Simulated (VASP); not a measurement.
# TiRh (Pm-3m) in VASP: further runs

Runs on TiRh. Level: r2SCAN. Tasks: electric field gradients.

Everything below comes from runs of VASP 6.6.1. Logs are shortened: lines on timing, memory, paths and dates and some standing lists are left out, and cuts for length are marked.

### 1 The cell of the first run

The structure is cubic, space group Pm-3m (No. 221). Conventional cell: a = 3.115 Å, b = 3.115 Å, c = 3.115 Å, α = 90.00°, β = 90.00°, γ = 90.00°. Within 3.6 Å of Ti (site symmetry m-3m) lie 8 Rh at 2.70 Å and 6 Ti at 3.12 Å. Rh (site symmetry m-3m) has 8 Ti at 2.70 Å and 6 Rh at 3.12 Å within 3.6 Å.

### 2 Electric field gradients, r2SCAN (15.12 Å³/atom)

Contents of POSCAR:

```
TiRh
1.0
    3.1152020000      0.0000000000      0.0000000000
    0.0000000000      3.1152020000      0.0000000000
    0.0000000000      0.0000000000      3.1152020000
Ti Rh
1 1
Direct
    0.5000000000      0.5000000000      0.5000000000
    0.0000000000      0.0000000000      0.0000000000
```

Contents of INCAR.step1:

```
PREC = Accurate
ENCUT = 440
ISMEAR = -1
SIGMA = 0.05
LREAL = F
LASPH = T
NELM = 120
NBANDS = 20
GGA = PE
ALGO = Normal
EDIFF = 1E-5
LWAVE = T
LCHARG = F
GGA_COMPAT = F
```

Contents of INCAR.step2:

```
PREC = Accurate
ENCUT = 440
EDIFF = 1E-8
ISMEAR = -1
SIGMA = 0.05
LREAL = F
LASPH = T
NELM = 120
ALGO = Normal
ISIF = 2
LWAVE = F
LCHARG = F
METAGGA = R2SCAN
LMIXTAU = T
LEFG = T
NBANDS = 20
ISTART = 1
GGA_COMPAT = F
```

Contents of KPOINTS:

```
Automatic mesh
0
Gamma
  12 12 12
```

Potentials or basis: VASP PAW PBE potentials, release 64 (Ti_sv, Rh_pv).

Launch:

```sh
> cat potpaw_PBE.64/Ti_sv/POTCAR potpaw_PBE.64/Rh_pv/POTCAR > POTCAR
> cp INCAR.step1 INCAR
> mpirun -np 1 vasp_std > vasp.out
> cp INCAR.step2 INCAR
> mpirun -np 1 vasp_std > vasp.out
```

OUTCAR:

```text
PREC = Accurate
   ENCUT = 440
   EDIFF = 1E-8
   ISMEAR = -1
   LREAL = F
   LASPH = T
   NELM = 120
   ISIF = 2
   METAGGA = R2SCAN
   ISTART = 1

 ion  position               nearest neighbor table
   1  0.500  0.500  0.500-   2 2.70   2 2.70   2 2.70   2 2.70   2 2.70   2 2.70   2 2.70   2 2.70

   2  0.000  0.000  0.000-   1 2.70   1 2.70   1 2.70   1 2.70   1 2.70   1 2.70   1 2.70   1 2.70

  LATTYP: Found a simple cubic cell.
 ALAT       =     3.1152020000

  Lattice vectors:

 A1 = (   3.1152020000,   0.0000000000,   0.0000000000)
 A2 = (   0.0000000000,   3.1152020000,   0.0000000000)
 A3 = (   0.0000000000,   0.0000000000,   3.1152020000)

Analysis of symmetry for initial positions (statically):
=====================================================================
 Subroutine PRICEL returns:
 Original cell was already a primitive cell.

 Routine SETGRP: Setting up the symmetry group for a
 simple cubic supercell.

 Subroutine GETGRP returns: Found 48 space group operations
 (whereof 48 operations were pure point group operations)
 out of a pool of 48 trial point group operations.

The static configuration has the point symmetry O_h .

Analysis of symmetry for dynamics (positions and initial velocities):
=====================================================================
 Subroutine PRICEL returns:
 Original cell was already a primitive cell.

 Routine SETGRP: Setting up the symmetry group for a
 simple cubic supercell.

 Subroutine GETGRP returns: Found 48 space group operations
 (whereof 48 operations were pure point group operations)
 out of a pool of 48 trial point group operations.

The dynamic configuration has the point symmetry O_h .

 Subroutine INISYM returns: Found 48 space group operations
 (whereof 48 operations are pure point group operations),
 and found     1 'primitive' translations

----------------------------------------------------------------------------------------

                                     Primitive cell

  volume of cell :      30.2314

  direct lattice vectors                    reciprocal lattice vectors
     3.115202000  0.000000000  0.000000000     0.321006471  0.000000000  0.000000000
     0.000000000  3.115202000  0.000000000     0.000000000  0.321006471  0.000000000
[... 123 lines left out ...]
 number of electron      27.0000005 magnetization

 Free energy of the ion-electron system (eV)
  ---------------------------------------------------
  ext. energy  EPLUGINS =         0.00000000
  ---------------------------------------------------
  free energy    TOTEN  =       -38.64425362 eV

  energy without entropy =      -38.62290773  energy(sigma->0) =      -38.63358067

 E-fermi :  10.7303     XC(G=0): -13.8828

 val. band max:       10.7288371682   @ k =   0.5000   0.1667   0.1667
 cond. band min:      10.7427312566   @ k =   0.5000   0.4167   0.2500
 fundamental gap:      0.0138940883
 Fermi energy:        10.7302539902

 k-point     1 :       0.0000    0.0000    0.0000
  band No.  band energies     occupation
      1     -49.3884      2.00000
      2     -37.5718      2.00000
      3     -37.5718      2.00000
      4     -37.5718      2.00000
      5     -24.4750      2.00000
      6     -24.4750      2.00000
[... 541 lines left out ...]
     19      14.1964      0.00000
     20      19.8289      0.00000

 [... further k-points ...]

------------------------ aborting loop because EDIFF is reached ----------------------------------------

  FORCE on cell =-STRESS in cart. coord.  units (eV):
  Direction    XX          YY          ZZ          XY          YZ          ZX
  --------------------------------------------------------------------------------------
  -------------------------------------------------------------------------------------
  Total       -0.7820027     -0.7820027     -0.7820027     -0.0000000     -0.0000000      0.0000000
  in kB      -41.4438583    -41.4438583    -41.4438583     -0.0000000     -0.0000000      0.0000000
  external PRESSURE =     -41.4438583 kB  Pullay stress =       0.0000000 kB

 VOLUME and BASIS-vectors are now :
 -----------------------------------------------------------------------------
  energy-cutoff  :      440.00
  volume of cell :       30.23
      direct lattice vectors                 reciprocal lattice vectors
     3.115202000  0.000000000  0.000000000     0.321006471  0.000000000  0.000000000
     0.000000000  3.115202000  0.000000000     0.000000000  0.321006471  0.000000000
     0.000000000  0.000000000  3.115202000     0.000000000  0.000000000  0.321006471

 POSITION                                       TOTAL-FORCE (eV/Angst)
 -----------------------------------------------------------------------------------
      1.55760      1.55760      1.55760         0.000000      0.000000      0.000000
      0.00000      0.00000      0.00000         0.000000      0.000000      0.000000
 -----------------------------------------------------------------------------------
    total drift:                                0.000000      0.000000     -0.000000

  FREE ENERGIE OF THE ION-ELECTRON SYSTEM (eV)
  ---------------------------------------------------
  free  energy   TOTEN  =       -38.6442536219 eV

  energy  without entropy=      -38.6229077264  energy(sigma->0) =      -38.63358067

 Electric field gradients (V/A^2)
---------------------------------------------------------------------
 ion       V_xx      V_yy      V_zz      V_xy      V_xz      V_yz
---------------------------------------------------------------------
   1       0.000     0.000    -0.000     0.000     0.000     0.000
   2       0.000     0.000    -0.000    -0.000    -0.000    -0.000
---------------------------------------------------------------------

 Electric field gradients after diagonalization (V/A^2)
 (convention: |V_zz| > |V_xx| > |V_yy|)
----------------------------------------------------------------------
 ion       V_xx      V_yy      V_zz     asymmetry (V_yy - V_xx)/ V_zz
----------------------------------------------------------------------
   1       0.000     0.000    -0.000       0.362
   2       0.000     0.000    -0.000       0.100
----------------------------------------------------------------------

           NMR quadrupolar parameters

 Cq : quadrupolar parameter    Cq=e*Q*V_zz/h
 eta: asymmetry parameters     (V_yy - V_xx)/ V_zz
 Q  : nuclear electric quadrupole moment in mb (millibarn)
----------------------------------------------------------------------
 ion       Cq(MHz)       eta       Q (mb)
----------------------------------------------------------------------
   1      -0.000       0.362       1.000
   2      -0.000       0.100       1.000
----------------------------------------------------------------------
```

Run time: 4.2 min. Hardware: 1 thread of Intel Xeon (Emerald Rapids), shared host; peak memory 0.17 GiB.

Results:

| Quantity | Value |
| --- | --- |
| Free energy | -38.6443 eV |
| Pressure | -4.1 GPa |
| Band gap on the k mesh | zero (an odd number of electrons rules out a gap without spin polarisation) |
| Largest electric field gradient by atom | under 0.05 V/Å² on every atom |

Caveat: the cell stands under tension; the PAW data sets were made with another functional, which shifts forces and pressure a little.

### 3 Electric field gradients, r2SCAN

POSCAR is that of step 2.

Contents of INCAR.step1:

```
SYSTEM = TiRh
  PREC = Accurate
  ENCUT = 440
  ISMEAR = -5
  SIGMA = 0.1
  LREAL = .False.
  LASPH = .True.
  NELM = 120
  NBANDS = 20
  GGA = PE
  ALGO = Normal
  EDIFF = 1E-5
  LWAVE = .True.
  LCHARG = .False.
  GGA_COMPAT = .False.
```

Contents of INCAR.step2:

```
SYSTEM = TiRh
  PREC = Accurate
  ENCUT = 440
  EDIFF = 1E-8
  ISMEAR = -5
  SIGMA = 0.1
  LREAL = .False.
  LASPH = .True.
  NELM = 120
  ALGO = Normal
  ISIF = 2
  LWAVE = .False.
  LCHARG = .False.
  METAGGA = R2SCAN
  LMIXTAU = .True.
  LEFG = .True.
  NBANDS = 20
  ISTART = 1
  GGA_COMPAT = .False.
```

Contents of KPOINTS:

```
Automatic mesh
0
Gamma
  12 12 12
  0 0 0
```

Potentials or basis: VASP PAW PBE potentials, release 64 (Ti_sv, Rh_pv).

Launch:

```sh
> cat potpaw_PBE.64/Ti_sv/POTCAR potpaw_PBE.64/Rh_pv/POTCAR > POTCAR
> cp INCAR.step1 INCAR
> mpirun -np 1 vasp_std > vasp.out
> cp INCAR.step2 INCAR
> mpirun -np 1 vasp_std > vasp.out
```

OUTCAR:

```text
SYSTEM = TiRh
   PREC = Accurate
   ENCUT = 440
   EDIFF = 1E-8
   ISMEAR = -5
   LREAL = .False.
   LASPH = .True.
   NELM = 120
   ISIF = 2
   METAGGA = R2SCAN
   ISTART = 1

 ion  position               nearest neighbor table
   1  0.500  0.500  0.500-   2 2.70   2 2.70   2 2.70   2 2.70   2 2.70   2 2.70   2 2.70   2 2.70

   2  0.000  0.000  0.000-   1 2.70   1 2.70   1 2.70   1 2.70   1 2.70   1 2.70   1 2.70   1 2.70

  LATTYP: Found a simple cubic cell.
 ALAT       =     3.1152020000

  Lattice vectors:

 A1 = (   3.1152020000,   0.0000000000,   0.0000000000)
 A2 = (   0.0000000000,   3.1152020000,   0.0000000000)
 A3 = (   0.0000000000,   0.0000000000,   3.1152020000)

Analysis of symmetry for initial positions (statically):
=====================================================================
 Subroutine PRICEL returns:
 Original cell was already a primitive cell.

[... 746 lines left out ...]
  volume of cell :       30.23
      direct lattice vectors                 reciprocal lattice vectors
     3.115202000  0.000000000  0.000000000     0.321006471  0.000000000  0.000000000
     0.000000000  3.115202000  0.000000000     0.000000000  0.321006471  0.000000000
     0.000000000  0.000000000  3.115202000     0.000000000  0.000000000  0.321006471

 POSITION                                       TOTAL-FORCE (eV/Angst)
 -----------------------------------------------------------------------------------
      1.55760      1.55760      1.55760         0.000000      0.000000      0.000000
      0.00000      0.00000      0.00000         0.000000      0.000000      0.000000
 -----------------------------------------------------------------------------------
    total drift:                                0.000000      0.000000     -0.000000

  FREE ENERGIE OF THE ION-ELECTRON SYSTEM (eV)
  ---------------------------------------------------
  free  energy   TOTEN  =       -38.6314042192 eV

  energy  without entropy=      -38.6314042192  energy(sigma->0) =      -38.63140422

 Electric field gradients (V/A^2)
---------------------------------------------------------------------
 ion       V_xx      V_yy      V_zz      V_xy      V_xz      V_yz
---------------------------------------------------------------------
   1      -0.000    -0.000     0.000    -0.000    -0.000    -0.000
   2       0.000    -0.000     0.000    -0.000    -0.000     0.000
---------------------------------------------------------------------

 Electric field gradients after diagonalization (V/A^2)
 (convention: |V_zz| > |V_xx| > |V_yy|)
----------------------------------------------------------------------
 ion       V_xx      V_yy      V_zz     asymmetry (V_yy - V_xx)/ V_zz
----------------------------------------------------------------------
   1      -0.000    -0.000     0.000       0.031
   2       0.000    -0.000     0.000      -0.120
----------------------------------------------------------------------

           NMR quadrupolar parameters

 Cq : quadrupolar parameter    Cq=e*Q*V_zz/h
 eta: asymmetry parameters     (V_yy - V_xx)/ V_zz
 Q  : nuclear electric quadrupole moment in mb (millibarn)
----------------------------------------------------------------------
 ion       Cq(MHz)       eta       Q (mb)
----------------------------------------------------------------------
   1       0.000       0.031       1.000
   2       0.000      -0.120       1.000
----------------------------------------------------------------------
```

OUTCAR.step1:

```text
SYSTEM = TiRh
   PREC = Accurate
   ENCUT = 440
   ISMEAR = -5
   LREAL = .False.
   LASPH = .True.
[... 777 lines left out ...]
      1.55760      1.55760      1.55760         0.000000      0.000000      0.000000
      0.00000      0.00000      0.00000         0.000000      0.000000      0.000000
 -----------------------------------------------------------------------------------
    total drift:                                0.000000      0.000000     -0.000000

  FREE ENERGIE OF THE ION-ELECTRON SYSTEM (eV)
  ---------------------------------------------------
  free  energy   TOTEN  =       -16.5283631861 eV

  energy  without entropy=      -16.5283631861  energy(sigma->0) =      -16.52836319
```

OSZICAR.step1:

```text
N       E                     dE             d eps       ncg     rms          rms(c)
DAV:   1     0.281925004658E+03    0.28193E+03   -0.13796E+04  3392   0.143E+03
DAV:   2    -0.461714586357E+00   -0.28239E+03   -0.27450E+03  3496   0.445E+02
DAV:   3    -0.182216443658E+02   -0.17760E+02   -0.17508E+02  5628   0.104E+02
DAV:   4    -0.187938937633E+02   -0.57225E+00   -0.57068E+00  3908   0.146E+01
DAV:   5    -0.188130928223E+02   -0.19199E-01   -0.19188E-01  4488   0.215E+00    0.119E+01
DAV:   6    -0.183704721186E+02    0.44262E+00   -0.18963E+01  3536   0.327E+01    0.145E+01
DAV:   7    -0.168100334633E+02    0.15604E+01   -0.16969E+01  3940   0.264E+01    0.422E+00
DAV:   8    -0.165228632070E+02    0.28717E+00   -0.10698E+00  3872   0.799E+00    0.113E+00
DAV:   9    -0.165339280153E+02   -0.11065E-01   -0.89270E-02  4308   0.190E+00    0.824E-01
DAV:  10    -0.165284816702E+02    0.54463E-02   -0.32981E-02  3848   0.139E+00    0.127E-01
DAV:  11    -0.165286484546E+02   -0.16678E-03   -0.47780E-04  3824   0.231E-01    0.115E-01
DAV:  12    -0.165283730544E+02    0.27540E-03   -0.64158E-04  4012   0.156E-01    0.184E-02
DAV:  13    -0.165283604844E+02    0.12570E-04   -0.19855E-05  2916   0.297E-02    0.580E-03
DAV:  14    -0.165283631861E+02   -0.27017E-05   -0.18005E-06  1836   0.129E-02
   1 F= -.16528363E+02 E0= -.16528363E+02  d E =0.000000E+00
```

It took 4 min on 1 thread of Intel Xeon (Emerald Rapids), shared host; peak memory 0.18 GiB.

What came out:

| Item | Value |
| --- | --- |
| Free energy | -38.6314 eV |
| Pressure | -4.2 GPa |
| Band gap on the k mesh | zero (an odd number of electrons rules out a gap without spin polarisation) |
| Largest electric field gradient by atom | under 0.05 V/Å² on every atom |

Caveat: the cell stands under tension; the PAW data sets were made with another functional, which shifts forces and pressure a little; tetrahedron occupations give inexact forces and stress in metals.

### 4 Electric field gradients, r2SCAN (13.60 Å³/atom)

This run uses another cell than the first one, of 13.60 Å³/atom.

Contents of POSCAR:

```
TiRh
1.0
    3.0076944619      0.0000000000      0.0000000000
    0.0000000000      3.0076944619      0.0000000000
    0.0000000000      0.0000000000      3.0076944619
Ti Rh
1 1
Direct
    0.5000000000      0.5000000000      0.5000000000
    0.0000000000      0.0000000000      0.0000000000
```

Contents of INCAR.step1:

```
SYSTEM = TiRh
PREC = Accurate
ENCUT = 440
ISMEAR = -1
SIGMA = 0.05
LREAL = .FALSE.
LASPH = .TRUE.
NELM = 120
NBANDS = 20
GGA = PE
ALGO = Normal
EDIFF = 1E-5
LWAVE = .TRUE.
LCHARG = .FALSE.
GGA_COMPAT = .FALSE.
```

Contents of INCAR.step2:

```
SYSTEM = TiRh
PREC = Accurate
ENCUT = 440
EDIFF = 1E-8
ISMEAR = -1
SIGMA = 0.05
LREAL = .FALSE.
LASPH = .TRUE.
NELM = 120
ALGO = Normal
ISIF = 2
LWAVE = .FALSE.
LCHARG = .FALSE.
METAGGA = R2SCAN
LMIXTAU = .TRUE.
LEFG = .TRUE.
NBANDS = 20
ISTART = 1
GGA_COMPAT = .FALSE.
```

Contents of KPOINTS:

```
regular mesh
0
G
  12 12 12
  0 0 0
```

Potentials or basis: VASP PAW PBE potentials, release 64 (Ti_sv, Rh_pv).

Launch:

```sh
> cat potpaw_PBE.64/Ti_sv/POTCAR potpaw_PBE.64/Rh_pv/POTCAR > POTCAR
> cp INCAR.step1 INCAR
> mpirun -np 1 vasp_std > vasp.out
> cp INCAR.step2 INCAR
> mpirun -np 1 vasp_std > vasp.out
```

OUTCAR:

```text
SYSTEM = TiRh
   PREC = Accurate
   ENCUT = 440
   EDIFF = 1E-8
   ISMEAR = -1
   LREAL = .FALSE.
   LASPH = .TRUE.
   NELM = 120
   ISIF = 2
   METAGGA = R2SCAN
   ISTART = 1

 ion  position               nearest neighbor table
   1  0.500  0.500  0.500-   2 2.60   2 2.60   2 2.60   2 2.60   2 2.60   2 2.60   2 2.60   2 2.60

   2  0.000  0.000  0.000-   1 2.60   1 2.60   1 2.60   1 2.60   1 2.60   1 2.60   1 2.60   1 2.60

  LATTYP: Found a simple cubic cell.
 ALAT       =     3.0076944619

  Lattice vectors:

[... 764 lines left out ...]

  FREE ENERGIE OF THE ION-ELECTRON SYSTEM (eV)
  ---------------------------------------------------
  free  energy   TOTEN  =       -38.5001422931 eV

  energy  without entropy=      -38.4808873431  energy(sigma->0) =      -38.49051482

 Electric field gradients (V/A^2)
---------------------------------------------------------------------
 ion       V_xx      V_yy      V_zz      V_xy      V_xz      V_yz
---------------------------------------------------------------------
   1      -0.000    -0.000    -0.000    -0.000    -0.000     0.000
   2      -0.000    -0.000    -0.000    -0.000    -0.000     0.000
---------------------------------------------------------------------

 Electric field gradients after diagonalization (V/A^2)
 (convention: |V_zz| > |V_xx| > |V_yy|)
----------------------------------------------------------------------
 ion       V_xx      V_yy      V_zz     asymmetry (V_yy - V_xx)/ V_zz
----------------------------------------------------------------------
   1      -0.000    -0.000    -0.000      -0.241
   2      -0.000    -0.000    -0.000      -0.123
----------------------------------------------------------------------

           NMR quadrupolar parameters

 Cq : quadrupolar parameter    Cq=e*Q*V_zz/h
 eta: asymmetry parameters     (V_yy - V_xx)/ V_zz
 Q  : nuclear electric quadrupole moment in mb (millibarn)
----------------------------------------------------------------------
 ion       Cq(MHz)       eta       Q (mb)
----------------------------------------------------------------------
   1      -0.000      -0.241       1.000
   2      -0.000      -0.123       1.000
----------------------------------------------------------------------
```

Wall time 2.8 min (1 thread of Intel Xeon (Emerald Rapids), shared host); peak memory 0.17 GiB.

What came out:

```
Free energy                             : -38.5001 eV
Pressure                                : 20.6 GPa
Band gap on the k mesh                  : zero (an odd number of electrons rules out a gap without spin polarisation)
Largest electric field gradient by atom : under 0.05 V/Å² on every atom
```

Levels at points of the mesh, in eV from the Fermi level:
```
           k point  band 10  band 11  band 12  band 13  band 14  band 15  band 16  band 17
(0.00, 0.00, 0.00)    -6.32    -2.88    -2.88    -2.88     0.89     0.89     2.84     2.84
(0.50, 0.00, 0.00)    -4.03    -3.25    -3.25    -2.14    -1.49     0.25     0.25     0.68
(0.50, 0.50, 0.00)    -4.44    -4.44    -1.00    -0.04     0.67     0.67     1.36     2.75
(0.50, 0.50, 0.50)    -4.86    -2.22    -2.22    -2.22    -0.92    -0.92     2.83     2.83
```

Caveat: the cell stands under pressure; the PAW data sets were made with another functional, which shifts forces and pressure a little.

### 5 Overview

```tsv
cell	smearing	gap on the mesh (eV)	pressure (GPa)
a = 3.115 Å, 2 atoms	fermi-dirac 0.05 eV	none	-4.1
a = 3.115 Å, 2 atoms	tetrahedron	none	-4.2
a = 3.008 Å, 2 atoms	fermi-dirac 0.05 eV	none	20.6
```

Alike in all rows: task electric field gradients; level r2SCAN; potentials or basis VASP PAW PBE potentials, release 64 (Ti_sv, Rh_pv); no spin polarisation; k mesh 12 × 12 × 12; cutoff (eV) 440.

Caveats: the PAW data sets were made with another functional, which shifts forces and pressure a little; the cell stands under tension (at least some runs); tetrahedron occupations give inexact forces and stress in metals (at least some runs); the cell stands under pressure (at least some runs).

Total energies depend on the potentials used, so only differences within one code and one set of settings carry meaning.

The gap in the log of VASP goes by the Fermi energy; the results here count the filled bands.